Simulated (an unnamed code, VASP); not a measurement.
# Cross-check of HfRu between VASP and the unnamed code

Aim: how closely do two programs agree when they are given the same cell, functional and k mesh? The cell is taken from a series of runs on this material, whose earlier steps may have relaxed, scaled, displaced or heated it; both programs get it as it stands.

Calculated with the unnamed code; plane waves, with VASP 6.6.1 beside it; PBEsol.

**1. The structure**

Symmetry: Pm-3m, No. 221, cubic system. Conventional cell: a = 3.240 Å, b = 3.240 Å, c = 3.240 Å, α = 90.00°, β = 90.00°, γ = 90.00°. Nearest to Hf lie 8 Ru at 2.81 Å. Ru has 8 Hf at 2.81 Å nearest. Farther neighbours are not listed.

**2. The unnamed code: zone-centre phonons, PBEsol**

The unnamed code runs on its PAW soft_1 files.

Second derivatives magnify differences that forces hide, and they need a tight electronic threshold.

Contents of input.yaml:

```yaml
crystal:
  lattice:
    - [3.2403685209, 0.0, 0.0]
    - [0.0, 3.2403685209, 0.0]
    - [0.0, 0.0, 3.2403685209]
  atoms:
    - { symbol: Hf, position: [0.0, 0.0, 0.0] }
    - { symbol: Ru, position: [0.5, 0.5, 0.5] }
kpoints:
  mp_grid: { grid: [16, 16, 16] }
hamiltonian:
  xc: pbesol
  pseudopotentials: { kind: paw, paw: { folder: soft_1 }, xc_functional: pbe }
scf:
  occupations: { method: methfessel_paxton, width: 0.2 }
output:
  eigenvalues: true
phonons:
  method: dfpt
  qmesh: [4, 4, 4]
  temperatures: { t_max: 1000, t_step: 50 }
  qpath:
    path:
      - [[0.0, 0.0, 0.0], [0.0, 0.5, 0.0], [0.5, 0.5, 0.0], [0.0, 0.0, 0.0], [0.5, 0.5, 0.5], [0.0, 0.5, 0.0]]
      - [[0.5, 0.5, 0.5], [0.5, 0.5, 0.0]]
    npoints: 10
```

Started as:

```console
> dft run input.yaml --threads 4 --pin off --max-ram 10240MiB --backend cpu --events-out ev --progress --plain --runs-dir out
```

Numbers of over 12 decimals in the logs are rounded to 6 here.

Log:

```text
Engine: dft, aarch64-unknown-linux-gnu
Pseudopotentials: kind: paw
Pseudopotential: Hf, paw, valence charge 26, recommended cutoff 420 eV (normal), soft_1/Hf.paw
Pseudopotential: Ru, paw, valence charge 16, recommended cutoff 420 eV (normal), soft_1/Ru.paw
Functional definition: PBEsol
  exchange = pbesol_x
  correlation = pbesol_c
Crystal: 2 atoms, lattice volume = 34.024 Å³
Basis set: ecut = 420 eV, 691 PW (Γ), exchange–correlation on 48×48×48 points (8 copies of the dense FFT grid, shifted against one another)
Bands: 26, of which v1, the nominal top of the filled ones, is band 21 counted from 1 (20 counted from 0)
Symmetry: 48 space group operations
k-points: 165 of 4096
Non-local potential: Hf, projectors of the file, l = 0: 3, l = 1: 2, l = 2: 2, l = 3: 3
Non-local potential: Ru, projectors of the file, l = 0: 3, l = 1: 2, l = 2: 2, l = 3: 1
PAW form: soft (Blöchl's): semilocal exchange-correlation on the pseudo side does not see the compensation charge
PAW frozen core: Hf, regenerated for the run's functional, and the local potential with it (the file was generated under x = pbe(κ = 0.804, μ = 0.219515), c = pbe(β = 0.066725))
PAW frozen core: Ru, regenerated for the run's functional, and the local potential with it (the file was generated under x = pbe(κ = 0.804, μ = 0.219515), c = pbe(β = 0.066725))
PAW one-centre angular grid: Hf, 590 points (default); XC on 64 Gauss nodes
PAW one-centre angular grid: Ru, 590 points (default); XC on 64 Gauss nodes
Initial density: superposition of atomic densities (chi_scale 0.1, normalization cell, long waves kept (reshape's long-wave potential 0.00 eV rms))
Initial wavefunctions: pseudopotential atomic-orbital guess
Functional: x = pbesol(κ = 0.804, μ = 0.123457), c = pbesol(β = 0.046)
SCF iter   1: F=—  HF=-21424.191540 eV  |F-HF|=—  |Δ(HF+E_count)|=         —  Δρ=3.09e-1  dr2=5.81e1  ethr=3.10e-3  ⟨swp⟩=4.9  Hψ=16231  notcnv=0
preconditioner: auto → Kerker (q_TF=auto, 2.826 Å⁻¹)  [metal: Δε(μ)=0.004 eV  Ē_g=16.710 eV  σ=0.200 eV  W_gap=0.02  n_scr=18 (ndim 8)  ℏωp=36.0 eV  f_vac=0.000  D(μ)=1.05/eV (n_scr^D=6)]
SCF iter   2: F=—  HF=-21418.866655 eV  |F-HF|=—  |Δ(HF+E_count)|=    5.32e0  S|Δr|=    0.00e0  Δρ=1.63e-1  dr2=1.66e1  ethr=3.10e-3  ⟨swp⟩=2.1  Hψ=9495  notcnv=0  defer=87
SCF iter   3: F=—  HF=-21416.968774 eV  |F-HF|=—  |Δ(HF+E_count)|=    1.90e0  S|Δr|=    0.00e0  Δρ=2.60e-2  dr2=2.33e-1  ethr=3.10e-3  ⟨swp⟩=3.0  Hψ=9202  notcnv=0  defer=88
SCF iter   4: F=—  HF=-21416.874605 eV  |F-HF|=—  |Δ(HF+E_count)|=   9.42e-2  S|Δr|=    0.00e0  Δρ=1.47e-2  dr2=6.06e-2  ethr=5.56e-4  ⟨swp⟩=2.3  Hψ=9637  notcnv=0  defer=62
SCF iter   5: F=—  HF=-21416.851378 eV  |F-HF|=—  |Δ(HF+E_count)|=   2.32e-2  S|Δr|=    0.00e0  Δρ=6.66e-3  dr2=2.50e-2  ethr=1.44e-4  ⟨swp⟩=2.0  Hψ=7365  notcnv=0  defer=62
SCF iter   6: F=—  HF=-21416.849085 eV  |F-HF|=—  |Δ(HF+E_count)|=   2.29e-3  S|Δr|=    0.00e0  Δρ=1.93e-3  dr2=1.95e-3  ethr=5.94e-5  ⟨swp⟩=1.4  Hψ=4316  notcnv=0  defer=62
SCF iter   7: F=—  HF=-21416.848673 eV  |F-HF|=—  |Δ(HF+E_count)|=   4.12e-4  S|Δr|=    0.00e0  Δρ=3.10e-4  dr2=3.97e-5  ethr=4.65e-6  ⟨swp⟩=2.1  Hψ=6469  notcnv=0  defer=62
SCF iter   8: F=—  HF=-21416.848669 eV  |F-HF|=—  |Δ(HF+E_count)|=   4.42e-6  S|Δr|=    0.00e0  Δρ=8.91e-5  dr2=2.56e-6  ethr=9.46e-8  ⟨swp⟩=2.1  Hψ=6356  notcnv=0  defer=62
SCF iter   9: F=—  HF=-21416.848671 eV  |F-HF|=—  |Δ(HF+E_count)|=   2.09e-6  S|Δr|=    0.00e0  Δρ=1.44e-5  dr2=5.41e-8  ethr=6.11e-9  ⟨swp⟩=2.2  Hψ=6912  notcnv=0  defer=61
SCF iter  10: F=—  HF=-21416.848671 eV  |F-HF|=—  |Δ(HF+E_count)|=   9.23e-9  S|Δr|=    0.00e0  Δρ=4.13e-6  dr2=7.59e-9  ethr=1.29e-10  ⟨swp⟩=2.2  Hψ=7705  notcnv=0  defer=61
SCF iter  11: F=—  HF=-21416.848671 eV  |F-HF|=—  |Δ(HF+E_count)|=  8.15e-10  S|Δr|=    0.00e0  Δρ=5.94e-7  dr2=1.14e-10  ethr=1.81e-11  ⟨swp⟩=2.2  Hψ=5676  notcnv=0  defer=61
SCF iter  12: F=-21416.848671 eV  HF=-21416.848671 eV  |F-HF|=0.00e0  |Δ(HF+E_count)|=  2.18e-11  S|Δr|=    0.00e0  Δρ=9.19e-8  dr2=2.50e-12  ethr=1.00e-12  ⟨swp⟩=8.6  Hψ=23632  notcnv=0
SCF 1 converged in 12 iterations: F = -21416.848671 eV  dr2 = 2.50e-12
  greatest PAW one-centre occupation: 1.000 electrons in one spin orbital (limit 2), on the Ru atom at site 1 (counted from 0), in its partial waves of l = 0
Initial density: read from a saved state, or passed on in memory by an earlier SCF of this step, an earlier step, the calling program or the single point that the run made first
iter 1 solved again at ethr=9.72e-9 eV; its pass at ethr=3.10e-3 eV (dr2=4.08e-6 eV) is discarded
SCF iter   1: F=—  HF=-21416.848671 eV  |F-HF|=—  |Δ(HF+E_count)|=         —  Δρ=2.74e-7  dr2=4.79e-11  ethr=9.72e-9  ⟨swp⟩=4.1  Hψ=32166  notcnv=0
eigensolver tolerance schedule: the retry pair's looser diagonalisation over-reported the residual by 85240.96 of it (diagonalisation noise at 0.36 of the residual, at the tolerance the schedule requests for it); recorded, not acted on — ethr = c·dr2/N_el stays at c = 1.0e-1
preconditioner: auto → Kerker (q_TF=auto, 2.826 Å⁻¹)  [metal: Δε(μ)=0.008 eV  Ē_g=14.862 eV  σ=0.200 eV  W_gap=0.03  n_scr=18 (ndim 8)  ℏωp=36.0 eV  f_vac=0.000  D(μ)=0.49/eV (n_scr^D=0)]
[...]
DFPT response loops at q = (0, 0, -0.5) (fractional): mixed as the last ones told, above
NSCF: frozen V_eff on 4608 k-points
DFPT response loops at q = (0, 0.25, 0.25) (fractional): mixed as the last ones told, above
NSCF: frozen V_eff on 2592 k-points
DFPT response loops at q = (0, 0.25, -0.5) (fractional): mixed as the last ones told, above
NSCF: frozen V_eff on 1458 k-points
DFPT response loops at q = (0, -0.5, -0.5) (fractional): mixed as the last ones told, above
NSCF: frozen V_eff on 4352 k-points
DFPT response loops at q = (0.25, 0.25, 0.25) (fractional): mixed as the last ones told, above
NSCF: frozen V_eff on 4608 k-points
DFPT response loops at q = (0.25, 0.25, -0.5) (fractional): mixed as the last ones told, above
NSCF: frozen V_eff on 2592 k-points
DFPT response loops at q = (0.25, -0.5, -0.5) (fractional): mixed as the last ones told, above
NSCF: frozen V_eff on 810 k-points
DFPT response loops at q = (-0.5, -0.5, -0.5) (fractional): mixed as the last ones told, above
SCF converged after 12 iterations
Stability not checked: this state was not tested for a lower state beside it, because cold or Methfessel-Paxton smearing, or corrected tetrahedra, fill the levels in a way that the test cannot read (fill_not_monotonic; see scf.lower_state_search)
Free energy (F): -21416.848671 eV
Harris-Foulkes:  -21416.848671 eV  (|F-HF|=0.00e0)
Internal energy: -21416.848585 eV  (E = F + TS)
E sigma→0 (E₀):  -21416.848649 eV
Entropy (-TS):   -0.000085 eV (-0.043 meV/atom)
Fermi energy:    21.219965 eV
Step filling:    the computed levels leave a gap of 0.0027 eV = 0.0 smearing widths at the electron count; against every level under it full and every level over it empty, smearing changes F+E_penalty+E_count by -0.358 meV and its σ→0 estimate by -0.336 meV
--- Per-component energies (eV) ---
  E_band       = -18.401885
  E_kinetic    = 869.251777
  E_local      = -7372.089524  (includes V_loc(G=0)·N_el)
  E_nonlocal   = 483.027065
  E_hartree    = 3411.571128
  E_xc         = -434.088885
  E_vxc        = -469.578880  (∫ρ·V_xc dr)
  E_paw        = -11017.994498  (= ΣΔE_a)
  E_vpaw       = -352.155331  (= ΣTr[D̂ρ^β])
  E_aug_tail   = 0.000751  (compensation charges beyond the density's cutoff)
  E_ewald      = -7358.030753
  E_core_change = 1.504353  (= ΣΔE_core)
  E_smearing   = -0.000085  (= −TS)
  E_closure    = 0.000000  (closes the sum)
  Σ components = -21416.848671   (vs F -21416.848671, Δ=0.00e0)
--- Band table (eV; the first three rows and the last of 165) ---
  k-point 0: bands = [... 17 lower, 16.3126, 19.5936, 19.5936, 19.5936, 23.2778, 23.2778, 26.8309, 26.8309, ... 1 higher]
  k-point 1: bands = [... 17 lower, 16.3752, 19.5839, 19.5839, 19.6171, 23.1815, 23.3099, 26.4407, 26.4407, ... 1 higher]
  k-point 2: bands = [... 17 lower, 16.5540, 19.5582, 19.5582, 19.6856, 22.9060, 23.3925, 25.6688, 25.6688, ... 1 higher]
  k-point 164: bands = [... 17 lower, 18.2605, 19.3945, 19.3945, 19.3945, 21.2845, 21.2845, 27.4317, 27.4317, ... 1 higher]
--- Phonons (Γ-DFPT): 2 representative perturbations + reference (Σ response iterations 6) ---
  ASR residual: 5.860e-5 → 0.000e0 eV/Å²; symmetrization residual: 1.970e-6 eV/Å²
  ASR residual per site (eV/Å²): 2.40e-6 5.86e-5
  Γ frequencies (cm⁻¹): 0.00 0.00 0.00 159.33 159.33 159.33
--- Phonons (arbitrary-q DFPT): 10 irreducible q on the 4×4×4 mesh ---
  q = [0.0000, 0.0000, 0.0000] (star 1, of the zone-centre solve; hermiticity 6.54e-7, symmetrization 7.50e-12): -0.00 0.00 0.00 159.33 159.33 159.33
  q = [0.0000, 0.0000, 0.2500] (star 6, 4 solved perturbations in 4032 linear systems a pass and spin channel, the states on 1296 of 4096 k-point pairs; hermiticity 4.81e-7, symmetrization 1.23e-12): 58.55 58.55 122.13 155.85 155.85 194.46
  q = [0.0000, 0.0000, -0.5000] (star 3, 4 solved perturbations in 2268 linear systems a pass and spin channel, the states on 729 of 4096 k-point pairs; hermiticity 3.56e-14, symmetrization 7.41e-13): 84.78 84.78 156.39 156.39 198.28 200.80
  q = [0.0000, 0.2500, 0.2500] (star 12, 4 solved perturbations in 7056 linear systems a pass and spin channel, the states on 2304 of 4096 k-point pairs; hermiticity 8.39e-7, symmetrization 1.59e-13): 77.24 98.72 143.76 156.95 175.91 189.53
  q = [0.0000, 0.2500, -0.5000] (star 12, 6 solved perturbations on 1296 of 4096 k-point pairs; hermiticity 7.86e-7, symmetrization 5.62e-14): 91.47 118.33 157.99 163.33 182.71 193.94
  q = [0.0000, -0.5000, -0.5000] (star 3, 4 solved perturbations in 2268 linear systems a pass and spin channel, the states on 729 of 4096 k-point pairs; hermiticity 1.83e-7, symmetrization 2.02e-12): 96.64 143.02 143.02 152.57 194.89 194.89
  q = [0.2500, 0.2500, 0.2500] (star 8, 2 solved perturbations on 2176 of 4096 k-point pairs; hermiticity 4.25e-7, symmetrization 1.73e-12): 112.99 112.99 143.80 176.89 176.89 186.46
  q = [0.2500, 0.2500, -0.5000] (star 12, 4 solved perturbations in 7056 linear systems a pass and spin channel, the states on 2304 of 4096 k-point pairs; hermiticity 2.12e-7, symmetrization 4.61e-13): 122.97 124.28 158.49 178.32 179.14 192.52
  q = [0.2500, -0.5000, -0.5000] (star 6, 4 solved perturbations in 4032 linear systems a pass and spin channel, the states on 1296 of 4096 k-point pairs; hermiticity 1.26e-8, symmetrization 8.32e-13): 126.68 148.77 148.77 181.27 194.93 194.93
  q = [-0.5000, -0.5000, -0.5000] (star 1, 2 solved perturbations on 405 of 4096 k-point pairs; hermiticity 1.01e-13, symmetrization 5.81e-12): 153.09 153.09 153.09 200.68 200.68 200.68
  sum rule: each row above includes the acoustic sum rule's correction from the zone centre's row sums; it moved no ω² by more than (0.40 cm⁻¹)²
  mesh force constants: q→R imaginary residual 9.69e-19; ASR residual 5.860e-5 → 0.000e0 eV/Å²; symmetrization residual 7.105e-15 eV/Å²
  interpolated dispersion: 62 rows × 6 modes
  density of states and harmonic sums: on the 20×20×20 q-mesh, interpolated from the force constants of a 4×4×4 supercell (no non-analytic term)
  largest difference from the sums on the solved wave vectors: F 1.22e-2 eV, S 1.62e-5 and C_V 4.01e-6 eV/K
  zero-point energy: 0.055444 eV/cell   skipped modes (ω ≤ 0): 3   left out of the sums: 6.25e-5 of the cell's modes: C_V's classical limit lies that fraction below 3 k_B per atom; for a crystal, a wire or a layer, F and S can be off by more, and a phonons.interpolated_qmesh denser along its periods is the remedy for the sampling
```

Wall time 18 min (4 threads of Arm Neoverse V1, shared host); peak memory 4.9 GiB.

Reading the cycles: dr2 is the Hartree energy of the density residual (eV), the measure of convergence; HF is the Harris–Foulkes estimate of the energy, which meets the free energy F at convergence.

(Continued in part 2 of 2.)

[Lines on the potential files, build, host, timing and source positions are cut from VASP's logs without a mark.]

[Logs are printed without paths, hosts, clocks, repeated set-up lines and the standing remarks that a program may print on its own settings, such as how far it seeks lower states.]

[Hosts, paths, dates, database ids (printed as entryN), source tags and the programs' standing remarks are cut or masked in the printed files.]

[VASP runs that did not converge can be left out without a line of their own.]
